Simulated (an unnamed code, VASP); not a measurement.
# Sr2ZnSbN in two plane-wave programs

Wanted: the spread between two codes on one cell, functional and k mesh. The cell is invented: As first built, before any earlier steps moved the atoms: it takes the Sr2ZnSb2 structure with some of its atoms replaced by other elements, volume scaled by an estimate. It may not be a known or stable phase. The cell comes out of the VASP series on this material, whose earlier steps may have relaxed, scaled or displaced it; both programs get it as it stands.

Main program and level: unnamed code; plane waves, with VASP 6.6.1 beside it; relaxation of cell and atoms at PBEsol.

### 1. The structure

The structure is hexagonal, space group P-6m2 (No. 187). The conventional cell has a = 4.179 Å, b = 4.179 Å, c = 8.252 Å, α = 90.00°, β = 90.00°, γ = 120.00°. Nearest to Sb lie 3 Zn at 2.41 Å. Sr has 3 N at 2.81 Å and 1 Sr at 2.90 Å nearest. Zn has 3 Sb at 2.41 Å nearest. Nearest to N lie 6 Sr at 2.81 Å. As first built, before any earlier steps moved the atoms: sites of the Sr2ZnSb2 structure (space group 187) filled with other elements, volume scaled by an estimate. Farther neighbours and most contacts between anions are not listed.

Structure file:

```
Sb Sr Zn N
1.0
     4.17897    0.00000    0.00000
    -2.08949    3.61910    0.00000
     0.00000    0.00000    8.25219
Sb Sr Zn N
1 2 1 1
Direct
  0.00000 0.00000 0.00000
  0.33333 0.66667 0.67556
  0.33333 0.66667 0.32444
  0.66667 0.33333 0.00000
  0.66667 0.33333 0.50000
```

### 2. The unnamed code: relaxation of cell and atoms, PBEsol

The unnamed code runs on its default PAW (the set named soft_2) files.

The relaxed volume is the usual yardstick between codes: its relative difference is about their pressure difference at one cell divided by the bulk modulus.

Contents of input.yaml:

```yaml
crystal:
  lattice:
    - [4.1789736896, 0.0, 0.0]
    - [-2.0894868448, 3.6190978591, 0.0]
    - [0.0, 0.0, 8.2521882453]
  atoms:
    - { symbol: Sb, position: [0.0, 0.0, 0.0] }
    - { symbol: Sr, position: [0.33333333, 0.66666667, 0.6755645872] }
    - { symbol: Sr, position: [0.33333333, 0.66666667, 0.3244354128] }
    - { symbol: Zn, position: [0.66666667, 0.33333333, 0.0] }
    - { symbol: "N", position: [0.66666667, 0.33333333, 0.5] }
hamiltonian:
  xc: pbesol
  pseudopotentials: { kind: paw }
kpoints:
  mp_grid: { grid: [7, 7, 4] }
scf:
  occupations: { method: gaussian, width: 0.05 }
relax:
  f_tol: 0.01
  max_steps: 60
  cell: { stress_tol: 0.05 }
output:
  forces: true
  stress: true
  write_density: true
  write_potential: true
  elf: true
  volumetric_format: npy
```

Started as:

```sh
> dft run input.yaml --threads 4 --pin off --max-ram 9216MiB --backend cpu --events-out ev --progress --plain --runs-dir out
```

Numbers of over 12 decimals in the logs are rounded to 6 here.

Log:

```text
Engine: dft, aarch64-unknown-linux-gnu
Pseudopotentials: kind: paw
Pseudopotential: Sb, paw, valence charge 15, recommended cutoff 420 eV (normal), Sb.paw
Pseudopotential: Sr, paw, valence charge 10, recommended cutoff 420 eV (normal), Sr.paw
Pseudopotential: Zn, paw, valence charge 12, recommended cutoff 420 eV (normal), Zn.paw
Pseudopotential: N, paw, valence charge 5, recommended cutoff 420 eV (normal), N.paw
Functional definition: PBEsol
  exchange = pbesol_x
  correlation = pbesol_c
Crystal: 5 atoms, lattice volume = 124.807 Å³
Basis set: ecut = 420 eV, 2409 PW (Γ), exchange–correlation on 60×60×120 points (8 copies of the dense FFT grid, shifted against one another)
Bands: 32, of which v1, the nominal top of the filled ones, is band 26 counted from 1 (25 counted from 0)
Symmetry: 12 space group operations
Space group: P-6m2 (ITA 187), of the structure as read, at distance tolerance 5.0e-5 Å
k-points: 24 of 196 (time reversal used)
Non-local potential: Sb, projectors of the file, l = 0: 2, l = 1: 2, l = 2: 2, l = 3: 2
Non-local potential: Sr, projectors of the file, l = 0: 3, l = 1: 2, l = 2: 2
Non-local potential: Zn, projectors of the file, l = 0: 2, l = 1: 2, l = 2: 3, l = 3: 1
Non-local potential: N, projectors of the file, l = 0: 2, l = 1: 2, l = 2: 1
PAW form: soft (Blöchl's): semilocal exchange-correlation on the pseudo side does not see the compensation charge
PAW frozen core: Sb, regenerated for the run's functional, and the local potential with it (the file was generated under x = pbe(κ = 0.804, μ = 0.219515), c = pbe(β = 0.066725))
PAW frozen core: Sr, regenerated for the run's functional, and the local potential with it (the file was generated under x = pbe(κ = 0.804, μ = 0.219515), c = pbe(β = 0.066725))
PAW frozen core: Zn, regenerated for the run's functional, and the local potential with it (the file was generated under x = pbe(κ = 0.804, μ = 0.219515), c = pbe(β = 0.066725))
PAW frozen core: N, regenerated for the run's functional, and the local potential with it (the file was generated under x = pbe(κ = 0.804, μ = 0.219515), c = pbe(β = 0.066725))
PAW one-centre angular grid: Sb, 590 points (default); XC on 64 Gauss nodes
PAW one-centre angular grid: Sr, 110 points (default); XC on 64 Gauss nodes
PAW one-centre angular grid: Zn, 590 points (default); XC on 64 Gauss nodes
PAW one-centre angular grid: N, 110 points (default); XC on 64 Gauss nodes
Initial density: superposition of atomic densities (neutral atoms: chi_scale 0, normalization atom), corrected by the library's trained network
Initial wavefunctions: pseudopotential atomic-orbital guess
Functional: x = pbesol(κ = 0.804, μ = 0.123457), c = pbesol(β = 0.046)
SCF iter   1: F=—  HF=-17053.657615 eV  |F-HF|=—  |Δ(HF+E_count)|=         —  Δρ=1.31e-2  dr2=3.36e-1  ethr=1.77e-3  ⟨swp⟩=11.3  Hψ=4466  notcnv=0  defer=1
preconditioner: auto → Resta (q_TF=auto, 2.358 Å⁻¹)  ε∞=3.8  [insulator: Δε(μ)=0.265 eV  Ē_g=12.204 eV  σ=0.050 eV  W_gap=1.00  n_scr=36 (ndim 8)  ℏωp=20.5 eV  f_vac=0.002  D(μ)=0.00/eV (n_scr^D=0)  ε∞_Penn≈3.8]
SCF iter   2: F=—  HF=-17053.617419 eV  |F-HF|=—  |Δ(HF+E_count)|=   4.02e-2  Δρ=3.27e-3  dr2=2.27e-2  ethr=6.46e-4  ⟨swp⟩=2.1  Hψ=1082  notcnv=0  defer=20
SCF iter   3: F=—  HF=-17053.614979 eV  |F-HF|=—  |Δ(HF+E_count)|=   2.44e-3  Δρ=9.07e-4  dr2=7.78e-4  ethr=4.37e-5  ⟨swp⟩=2.0  Hψ=938  notcnv=0  defer=32
SCF iter   4: F=—  HF=-17053.614912 eV  |F-HF|=—  |Δ(HF+E_count)|=   6.65e-5  Δρ=4.52e-4  dr2=2.47e-4  ethr=1.50e-6  ⟨swp⟩=2.0  Hψ=978  notcnv=0  defer=32
SCF iter   5: F=—  HF=-17053.614866 eV  |F-HF|=—  |Δ(HF+E_count)|=   4.62e-5  Δρ=1.12e-4  dr2=1.52e-5  ethr=4.75e-7  ⟨swp⟩=2.0  Hψ=984  notcnv=0  defer=32
SCF iter   6: F=—  HF=-17053.614843 eV  |F-HF|=—  |Δ(HF+E_count)|=   2.28e-5  Δρ=4.10e-5  dr2=1.92e-6  ethr=2.93e-8  ⟨swp⟩=2.0  Hψ=1192  notcnv=0  defer=32
SCF iter   7: F=—  HF=-17053.614843 eV  |F-HF|=—  |Δ(HF+E_count)|=   4.39e-7  Δρ=1.44e-5  dr2=1.97e-7  ethr=3.70e-9  ⟨swp⟩=2.0  Hψ=1310  notcnv=0  defer=32
SCF iter   8: F=-17053.614843 eV  HF=-17053.614843 eV  |F-HF|=6.48e-10  |Δ(HF+E_count)|=   1.48e-8  Δρ=2.17e-6  dr2=7.00e-9  ethr=1.92e-10  ⟨swp⟩=10.0  Hψ=5608  notcnv=0
SCF 1 converged in 8 iterations: F = -17053.614843 eV  dr2 = 7.00e-9
  greatest PAW one-centre occupation: 0.996 electrons in one spin orbital (limit 2), on the Sb atom at site 0 (counted from 0), in its partial waves of l = 2
relax step   1: F+E_penalty+E_count = -17053.61484270 eV  Δ(F+E_penalty+E_count) = +0.000e0 eV  max|allowed force component| = 4.615e-3 eV/Å  Δτ_max = 0.0000 Å  P = -0.476 GPa  Ω = 124.807 Å³  (8 SCF iters, dr2 threshold 1.00e-7 eV, accepted)
[...]
relax step   2: F+E_penalty+E_count = -17053.61682195 eV  Δ(F+E_penalty+E_count) = -1.979e-3 eV  max|allowed force component| = 6.161e-2 eV/Å  Δτ_max = 0.0059 Å  P = +0.213 GPa  Ω = 123.200 Å³  energy of the carried Pulay correction = +1.009e-3 eV  (6 SCF iters, dr2 threshold 5.00e-7 eV, accepted)
[...]
relax step   3: F+E_penalty+E_count = -17053.61677084 eV  Δ(F+E_penalty+E_count) = +5.111e-5 eV  max|allowed force component| = 7.524e-2 eV/Å  Δτ_max = 0.0121 Å  P = +0.084 GPa  Ω = 123.631 Å³  energy of the carried Pulay correction = +7.405e-4 eV  (6 SCF iters, dr2 threshold 2.37e-7 eV, accepted)
[...]
relax step   4: F+E_penalty+E_count = -17053.61718022 eV  Δ(F+E_penalty+E_count) = -4.094e-4 eV  max|allowed force component| = 2.024e-3 eV/Å  Δτ_max = 0.0060 Å  P = +0.013 GPa  Ω = 123.724 Å³  energy of the carried Pulay correction = +6.811e-4 eV  (6 SCF iters, dr2 threshold 3.54e-7 eV, accepted)
[...]
relax step   5: F+E_penalty+E_count = -17053.61654929 eV  Δ(F+E_penalty+E_count) = +6.309e-4 eV  max|allowed force component| = 1.995e-3 eV/Å  Δτ_max = 0.0000 Å  P = +0.006 GPa  Ω = 123.724 Å³  stress off target by 2.94e-2 GPa  SCF on the basis re-selected at this cell (its energy is not comparable with the rows above)  (6 SCF iters)
basis re-selected at this cell: Δ(F+E_penalty+E_count) = +6.309e-4 eV, ΔP = -0.006 GPa vs the last step (what re-selecting the basis moved, of the pressure what is left beyond the Pulay correction that the steps carried, after the strain that the cell walked since its last selection, with what the two solves' SCF thresholds leave and, on support functions, any second-order correction that the steps lacked; it is no m [...]
SCF converged after 6 iterations
Free energy (F): -17053.616549 eV
Harris-Foulkes:  -17053.616549 eV  (|F-HF|=3.64e-12)
Internal energy: -17053.616549 eV  (E = F + TS)
E sigma→0 (E₀):  -17053.616549 eV
Fermi energy:    8.382960 eV
--- Per-component energies (eV) ---
  E_band       = -345.145595
  E_kinetic    = 956.112340
  E_local      = -5710.876252  (includes V_loc(G=0)·N_el)
  E_nonlocal   = 1428.697816
  E_hartree    = 2259.094491
  E_xc         = -677.325071
  E_vxc        = -549.909355  (∫ρ·V_xc dr)
  E_paw        = -11698.390169  (= ΣΔE_a)
  E_vpaw       = -987.358911  (= ΣTr[D̂ρ^β])
  E_aug_tail   = -0.000276  (compensation charges beyond the density's cutoff)
  E_ewald      = -3612.355434
  E_core_change = 1.426006  (= ΣΔE_core)
  E_smearing   = -0.000000  (= −TS)
  E_closure    = 0.000000  (closes the sum)
  Σ components = -17053.616549   (vs F -17053.616549, Δ=0.00e0)
--- Forces (eV/Å), atoms counted from 1 ---
  atom   1  Sb     0.00000000     0.00000000     0.00000000
  atom   2  Sr    -0.00000000    -0.00000000     0.00199519
  atom   3  Sr    -0.00000000    -0.00000000    -0.00199519
  atom   4  Zn     0.00000000    -0.00000000     0.00000000
  atom   5  N     -0.00000000     0.00000000     0.00000000
  max |Σ_I F_I| component: 2.30e-16 eV/Å
--- Stress (GPa, compression-positive) ---
       -0.005202       0.000000       0.000000
        0.000000      -0.005202       0.000000
        0.000000       0.000000       0.029366
  P = ⅓ Tr σ = 0.0063 GPa (0.063 kbar)
--- Band table (eV; the first three rows and the last of 24) ---
  k-point 0: bands = [... 22 lower, 7.6118, 7.7043, 8.1961, 8.1961, 9.3332, 9.8813, 11.1691, 11.1691, ... 2 higher]
  k-point 1: bands = [... 22 lower, 7.6841, 7.6841, 8.0946, 8.0946, 9.9099, 9.9862, 11.3250, 11.3250, ... 2 higher]
  k-point 2: bands = [... 22 lower, 7.8594, 7.8594, 7.8911, 7.8911, 9.9782, 10.6390, 11.6217, 11.6217, ... 2 higher]
  k-point 23: bands = [... 22 lower, 6.4082, 7.1760, 7.8668, 7.8758, 8.5768, 11.1323, 11.5091, 12.2045, ... 2 higher]
--- Relaxed structure (4 steps of the walk, 4 accepted, 1 SCFs on fresh bases) ---
  F+E_penalty+E_count = -17053.61654929 eV   max|allowed force component| = 1.995e-3 eV/Å   (the final SCF, on the basis selected at the relaxed cell)
  cell:  # Å, volume = 123.7237 Å³
    - [4.165918, 0.0, 0.0]
    - [-2.082959, 3.607791, 0.0]
    - [0.0, 0.0, 8.231912]
  atoms:
    - { symbol: Sb, position: [0, 0, 0] }
    - { symbol: Sr, position: [0.333333, 0.666667, 0.675544] }
    - { symbol: Sr, position: [0.333333, 0.666667, 0.324456] }
    - { symbol: Zn, position: [0.666667, 0.333333, 0] }
    - { symbol: N, position: [0.666667, 0.333333, 0.5] }
```

The job ended after 15 s (4 threads of Arm Neoverse V1, shared host; peak memory 0.49 GiB).

(Part 1 of 2 ends here.)

[Lines on the potential files, build, host, timing and source positions are cut from VASP's logs without a mark.]

[Logs are printed without paths, hosts, clocks, repeated set-up lines and the standing remarks that a program may print on its own settings, such as how far it seeks lower states.]

[Hosts, paths, dates, database ids (printed as entryN), source tags and the programs' standing remarks are cut or masked in the printed files.]
